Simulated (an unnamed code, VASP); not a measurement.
**GaP in two plane-wave programs**

One calculation is typed for both programs; each brings its own data sets. How far apart do they land? The cell is taken from a series of runs on this material, whose earlier steps may have relaxed, scaled, displaced or heated it; both programs get it as it stands.

Main program and level: unnamed code; plane waves, with VASP 6.6.1 beside it; PBE.

## 1. Starting point

It takes space group Imm2 (No. 44, orthorhombic). The conventional cell has a = 3.738 Å, b = 3.898 Å, c = 5.596 Å, α = 90.00°, β = 90.00°, γ = 90.00°. P has 4 Ga at 2.35 to 2.38 Å nearest. Nearest to Ga lie 4 P at 2.35 to 2.38 Å. Farther neighbours are not listed.

## 2. VASP: zone-centre phonons, PBE

Second derivatives magnify differences that forces hide, and they need a tight electronic threshold.

Lines of VASP's logs that name or quote its potential files are left out.

Input file INCAR:

```
SYSTEM = GaP
PREC = Accurate
ENCUT = 500
EDIFF = 1E-08
NELM = 120
ISMEAR = 0
SIGMA = 0.01
LREAL = .FALSE.
ALGO = Normal
GGA = PE
NBANDS = 15
LORBIT = 11
LWAVE = .FALSE.
LCHARG = .FALSE.
ISIF = 2
IBRION = 8
LASPH = .TRUE.
GGA_COMPAT = .FALSE.
EFERMI = MIDGAP
KPAR = 2
```

Input file POSCAR:

```
GaP
1.0
   -0.0564842417      2.6996137797      2.7977779238
    2.6996137797     -0.0564842417      2.7977779238
    2.6431295380      2.6431295380      0.0000000000
P Ga
1 1
Direct
    0.7471697674      0.7471697674      0.7528302326
    0.0028302326      0.0028302326      0.9971697674
```

Input file KPOINTS:

```
Automatic mesh
0
Gamma
12 12 12
0 0 0
```

Potentials, in the order of the species: P and Ga_d (PBE family, release 64).

Run with:

```bash
> mpirun -np 2 vasp_std
```

Numbers of over 12 decimals in the logs are rounded to 6 here.

The program printed:

```text
[banner, memory and clock lines left out]
running    2 mpi-ranks, on    1 nodes
 distrk:  each k-point on    1 cores,    2 groups
 distr:  one band on    1 cores,    1 groups

 POSCAR found type information on POSCAR P Ga
 POSCAR found :  2 types and       2 ions
 LDA part: xc-table for (Slater+PW92), standard interpolation
 POSCAR, INCAR and KPOINTS ok, starting setup
 FFT: planning ... GRIDC
 FFT: planning ... GRID_SOFT
 FFT: planning ... GRID
 WAVECAR not read
 entering main loop
       N       E                     dE             d eps       ncg     rms          rms(c)
DAV:   1     0.792370268178E+02    0.79237E+02   -0.89131E+03  8670   0.168E+03
DAV:   2    -0.320136272414E+01   -0.82438E+02   -0.78887E+02  9541   0.313E+02
DAV:   3    -0.926686287673E+01   -0.60655E+01   -0.60421E+01 10535   0.681E+01
DAV:   4    -0.936640165857E+01   -0.99539E-01   -0.99499E-01 10585   0.945E+00
DAV:   5    -0.936830761970E+01   -0.19060E-02   -0.19059E-02 10860   0.113E+00    0.422E+00
DAV:   6    -0.912453355805E+01    0.24377E+00   -0.40378E-01 13089   0.111E+01    0.278E+00
DAV:   7    -0.909766676485E+01    0.26867E-01   -0.99625E-02 10908   0.220E+00    0.111E+00
DAV:   8    -0.909795315794E+01   -0.28639E-03   -0.13919E-02 10594   0.149E+00    0.188E-01
DAV:   9    -0.909834521467E+01   -0.39206E-03   -0.13878E-03 10821   0.545E-01    0.848E-02
DAV:  10    -0.909841122357E+01   -0.66009E-04   -0.11596E-04 13339   0.115E-01    0.398E-02
DAV:  11    -0.909848063734E+01   -0.69414E-04   -0.90730E-05  9793   0.841E-02    0.492E-03
DAV:  12    -0.909848051542E+01    0.12192E-06   -0.38224E-06 11076   0.269E-02    0.341E-03
DAV:  13    -0.909848085328E+01   -0.33786E-06   -0.92072E-07 10507   0.695E-03    0.145E-03
DAV:  14    -0.909848081434E+01    0.38944E-07   -0.49288E-08 11018   0.261E-03    0.681E-04
DAV:  15    -0.909848082596E+01   -0.11618E-07   -0.70352E-09  7826   0.661E-04    0.315E-04
DAV:  16    -0.909848083138E+01   -0.54270E-08   -0.10195E-09  5740   0.318E-04
   1 F= -.90984808E+01 E0= -.90984808E+01  d E =0.000000E+00
 Linear response reoptimize wavefunctions to high precision
DAV:   1    -0.909848082956E+01    0.18199E-08   -0.31812E-10  7266   0.248E-04
DAV:   2    -0.909848082956E+01    0.27285E-11   -0.75324E-11  5075   0.842E-05
 Linear response DOF=           4
 Linear response progress:
  Degree of freedom:   1/  4
       N       E                     dE             d eps       ncg     rms          rms(c)
RMM:   1    -0.507341769809E-01   -0.50734E-01    0.75034E-03 60739   0.174E+00
RMM:   2    -0.472219879524E-01    0.35122E-02   -0.57620E-03 47550   0.517E-01    0.116E-01
RMM:   3    -0.473367947134E-01   -0.11481E-03   -0.43791E-04 52762   0.163E-01    0.580E-02
RMM:   4    -0.477026020670E-01   -0.36581E-03   -0.62792E-05 51803   0.613E-02    0.116E-02
RMM:   5    -0.477401349872E-01   -0.37533E-04   -0.73474E-06 55316   0.216E-02    0.709E-03
RMM:   6    -0.477231723063E-01    0.16963E-04   -0.15012E-06 51862   0.801E-03    0.388E-03
RMM:   7    -0.477226574401E-01    0.51487E-06   -0.26302E-07 54372   0.319E-03    0.486E-04
RMM:   8    -0.477205320891E-01    0.21254E-05   -0.34220E-08 52993   0.110E-03    0.159E-04
RMM:   9    -0.477200564444E-01    0.47564E-06   -0.91079E-09 54309   0.366E-04    0.313E-05
RMM:  10    -0.477201428378E-01   -0.86393E-07    0.94311E-11 52784   0.120E-04    0.943E-06
RMM:  11    -0.477201608199E-01   -0.17982E-07   -0.67804E-10 53768   0.463E-05    0.615E-06
RMM:  12    -0.477201574515E-01    0.33685E-08    0.11009E-10 53803   0.181E-05    0.726E-07
 first order change of Fermi-energy   0.11849E-03
 force on displaced ion       1 direction 1 :  -9.738  -0.309  -0.000
 Linear response progress:
  Degree of freedom:   2/  4
       N       E                     dE             d eps       ncg     rms          rms(c)
RMM:   1    -0.508557269776E-01   -0.50856E-01    0.11465E-02 18920   0.179E+00
RMM:   2    -0.475485587087E-01    0.33072E-02   -0.59308E-03 15368   0.512E-01    0.121E-01
RMM:   3    -0.476913293486E-01   -0.14277E-03   -0.44716E-04 16831   0.163E-01    0.604E-02
RMM:   4    -0.480818899634E-01   -0.39056E-03   -0.68140E-05 16531   0.628E-02    0.121E-02
RMM:   5    -0.481213576897E-01   -0.39468E-04   -0.85335E-06 17704   0.229E-02    0.711E-03
RMM:   6    -0.481030175297E-01    0.18340E-04   -0.14207E-06 16599   0.830E-03    0.421E-03
RMM:   7    -0.481018606736E-01    0.11569E-05   -0.27422E-07 16414   0.353E-03    0.470E-04
RMM:   8    -0.481002688898E-01    0.15918E-05   -0.25215E-08 16793   0.147E-03    0.256E-04
RMM:   9    -0.480997007758E-01    0.56811E-06    0.12030E-09 17261   0.551E-04    0.421E-05
RMM:  10    -0.480996583883E-01    0.42388E-07   -0.25837E-09 16643   0.202E-04    0.171E-05
RMM:  11    -0.480996367380E-01    0.21650E-07    0.52850E-10 16989   0.825E-05    0.926E-06
RMM:  12    -0.480996337855E-01    0.29525E-08   -0.18236E-10 17596   0.330E-05    0.137E-06
 first order change of Fermi-energy  -0.90439E+00
 force on displaced ion       1 direction 3 :   0.000   0.000  -9.874
 Linear response progress:
  Degree of freedom:   3/  4
       N       E                     dE             d eps       ncg     rms          rms(c)
RMM:   1    -0.164001022357E+00   -0.16400E+00    0.93758E-02 32883   0.819E+00
RMM:   2    -0.162681931572E+00    0.13191E-02   -0.26543E-02 50972   0.142E+00    0.518E-02
RMM:   3    -0.162982570843E+00   -0.30064E-03   -0.36672E-03 53353   0.421E-01    0.387E-02
RMM:   4    -0.162800244777E+00    0.18233E-03   -0.13617E-03 55682   0.171E-01    0.129E-02
RMM:   5    -0.162782714321E+00    0.17530E-04   -0.43389E-05 56296   0.449E-02    0.521E-03
RMM:   6    -0.162793081815E+00   -0.10367E-04   -0.45687E-06 54197   0.168E-02    0.862E-04
RMM:   7    -0.162798116938E+00   -0.50351E-05   -0.10057E-06 55405   0.679E-03    0.162E-04
RMM:   8    -0.162797788816E+00    0.32812E-06   -0.32149E-07 56075   0.283E-03    0.539E-05
RMM:   9    -0.162797790310E+00   -0.14947E-08   -0.10557E-07 54928   0.115E-03    0.176E-05
RMM:  10    -0.162797788714E+00    0.15969E-08   -0.25026E-07 56464   0.524E-04    0.975E-06
RMM:  11    -0.162797820233E+00   -0.31520E-07   -0.12329E-07 54600   0.230E-04    0.500E-06
RMM:  12    -0.162797800387E+00    0.19846E-07   -0.66079E-08 56488   0.109E-04    0.209E-06
RMM:  13    -0.162797792920E+00    0.74676E-08   -0.37339E-08 55221   0.515E-05    0.156E-06
 first order change of Fermi-energy   0.19258E-05
 force on displaced ion       2 direction 1 :  -9.739  -0.307  -0.000
 Linear response progress:
  Degree of freedom:   4/  4
       N       E                     dE             d eps       ncg     rms          rms(c)
RMM:   1    -0.164526729599E+00   -0.16453E+00    0.66683E-02 10595   0.797E+00
RMM:   2    -0.162950814613E+00    0.15759E-02   -0.25333E-02 16141   0.138E+00    0.534E-02
RMM:   3    -0.163285260112E+00   -0.33445E-03   -0.35482E-03 17039   0.412E-01    0.416E-02
RMM:   4    -0.163098194013E+00    0.18707E-03   -0.85581E-04 17555   0.153E-01    0.126E-02
RMM:   5    -0.163090639890E+00    0.75541E-05   -0.35951E-05 17915   0.426E-02    0.445E-03
RMM:   6    -0.163098744941E+00   -0.81051E-05   -0.40386E-06 17312   0.157E-02    0.952E-04
RMM:   7    -0.163104305869E+00   -0.55609E-05   -0.15386E-06 17558   0.646E-03    0.164E-04
RMM:   8    -0.163103996331E+00    0.30954E-06   -0.15718E-07 17622   0.264E-03    0.712E-05
RMM:   9    -0.163103553657E+00    0.44267E-06   -0.91705E-08 17411   0.112E-03    0.327E-05
RMM:  10    -0.163103489704E+00    0.63953E-07   -0.37934E-08 17693   0.502E-04    0.110E-05
RMM:  11    -0.163103516265E+00   -0.26561E-07   -0.12382E-08 17789   0.229E-04    0.587E-06
RMM:  12    -0.163103508724E+00    0.75406E-08   -0.64306E-10 17416   0.105E-04    0.179E-06
 first order change of Fermi-energy   0.90517E+00
 force on displaced ion       2 direction 3 :   0.000   0.000  -9.874
 Linear response finished
```

Parts of OUTCAR (step 2):

```text
ion  position               nearest neighbor table
   1  0.747  0.747  0.753-   2 2.35   2 2.35   2 2.38   2 2.38
   2  0.003  0.003  0.997-   1 2.35   1 2.35   1 2.38   1 2.38

  LATTYP: Found a body centered orthorhombic cell.
 ALAT       =     3.7379496397
 B/A-ratio  =     1.0427404264
 C/A-ratio  =     1.4969585968

 Subroutine GETGRP returns: Found  4 space group operations
 (whereof  4 operations were pure point group operations)

The static configuration has the point symmetry C_2v.

 Found    280 irreducible k-points:

   k-points           NKPTS =    280   k-points in BZ     NKDIM =    280   number of bands    NBANDS=     15

   dimension x,y,z NGX =    28 NGY =   28 NGZ =   28
   dimension x,y,z NGXF=    56 NGYF=   56 NGZF=   56

   ENCUT  =  500.0 eV  36.75 Ry    6.06 a.u.   7.09  7.09  6.82*2*pi/ulx,y,z

   NELECT =      18.0000    total number of electrons

 k-points in reciprocal lattice and weights: Automatic mesh
   0.00000000  0.00000000  0.00000000       0.001
   0.08333333  0.00000000  0.00000000       0.002
   0.16666667  0.00000000  0.00000000       0.002
   0.25000000  0.00000000  0.00000000       0.002
   0.33333333  0.00000000  0.00000000       0.002
   0.41666667  0.00000000  0.00000000       0.002
   0.50000000  0.00000000  0.00000000       0.001
   0.08333333  0.08333333  0.00000000       0.001
   0.16666667  0.08333333  0.00000000       0.002
[...]
0.25000000  0.25000000  0.50000000       0.001
  -0.25000000  0.25000000  0.50000000       0.001

 average (electrostatic) potential at core
       1 -83.4689       2 -65.4497

  Total        0.7200413      0.7200413     -0.0152429      0.7336309      0.0000000      0.0000000
  in kB       28.3016415     28.3016415     -0.5991319     28.8357886      0.0000000      0.0000000
  external PRESSURE =      18.6680503 kB  Pullay stress =       0.0000000 kB

  energy-cutoff  :      500.00
  volume of cell :       40.76
      direct lattice vectors                 reciprocal lattice vectors
    -0.056484242  2.699613780  2.797777924    -0.181415899  0.181415899  0.178713255
     2.699613780 -0.056484242  2.797777924     0.181415899 -0.181415899  0.178713255
     2.643129538  2.643129538  0.000000000     0.189169692  0.189169692 -0.178713255

 POSITION                                       TOTAL-FORCE (eV/Angst)
 -----------------------------------------------------------------------------------
      3.96469      3.96469      4.18083        -0.000000     -0.000000      0.001914
      2.64313      2.64313      0.01584         0.000000      0.000000     -0.001914
 -----------------------------------------------------------------------------------
    total drift:                                0.000001      0.000001      0.000615

 Eigenvectors and eigenvalues of the dynamical matrix
 ----------------------------------------------------

   1 f  =   10.699855 THz    67.229171 2PiTHz  356.908743 cm-1    44.251024 meV
             X         Y         Z           dx          dy          dz
      3.964694  3.964694  4.180830     0.588403    0.588403    0.000000
      2.643130  2.643130  0.015837    -0.392150   -0.392150   -0.000000

   2 f  =   10.607551 THz    66.649208 2PiTHz  353.829810 cm-1    43.869286 meV
             X         Y         Z           dx          dy          dz
      3.964694  3.964694  4.180830    -0.000000   -0.000000    0.832107
      2.643130  2.643130  0.015837     0.000000    0.000000   -0.554615

   3 f  =   10.366248 THz    65.133058 2PiTHz  345.780820 cm-1    42.871338 meV
             X         Y         Z           dx          dy          dz
      3.964694  3.964694  4.180830    -0.588362    0.588362   -0.000000
      2.643130  2.643130  0.015837     0.392212   -0.392212    0.000000

   4 f/i=    0.000025 THz     0.000159 2PiTHz    0.000846 cm-1     0.000105 meV
             X         Y         Z           dx          dy          dz
      3.964694  3.964694  4.180830     0.000000    0.000000   -0.554615
      2.643130  2.643130  0.015837     0.000000    0.000000   -0.832107

   5 f/i=    0.000387 THz     0.002433 2PiTHz    0.012917 cm-1     0.001601 meV
             X         Y         Z           dx          dy          dz
      3.964694  3.964694  4.180830    -0.392150   -0.392150   -0.000000
      2.643130  2.643130  0.015837    -0.588403   -0.588403   -0.000000

   6 f/i=    0.000730 THz     0.004584 2PiTHz    0.024336 cm-1     0.003017 meV
             X         Y         Z           dx          dy          dz
      3.964694  3.964694  4.180830    -0.392212    0.392212    0.000000
      2.643130  2.643130  0.015837    -0.588362    0.588362    0.000000

 ELASTIC MODULI CONTR FROM IONIC RELAXATION (kBar)
 Direction    XX          YY          ZZ          XY          YZ          ZX
 --------------------------------------------------------------------------------
 XX          -2.5822     -2.5822     -4.0428    -22.9810      0.0000      0.0000
 YY          -2.5822     -2.5822     -4.0428    -22.9810      0.0000      0.0000
 ZZ          -4.0428     -4.0428     -6.3295    -35.9798      0.0000      0.0000
 XY         -22.9810    -22.9810    -35.9798   -204.5259      0.0000      0.0000
 YZ           0.0000      0.0000      0.0000      0.0000   -210.2526    -44.2638
 ZX           0.0000      0.0000      0.0000      0.0000    -44.2638   -202.7254
 --------------------------------------------------------------------------------
```

(Continued in part 2 of 2.)

[Lines on the potential files, build, host, timing and source positions are cut from VASP's logs without a mark.]

[Logs are printed without paths, hosts, clocks, repeated set-up lines and the standing remarks that a program may print on its own settings, such as how far it seeks lower states.]

[Hosts, paths, dates, database ids (printed as entryN), source tags and the programs' standing remarks are cut or masked in the printed files.]

[VASP runs that did not converge can be left out without a line of their own.]
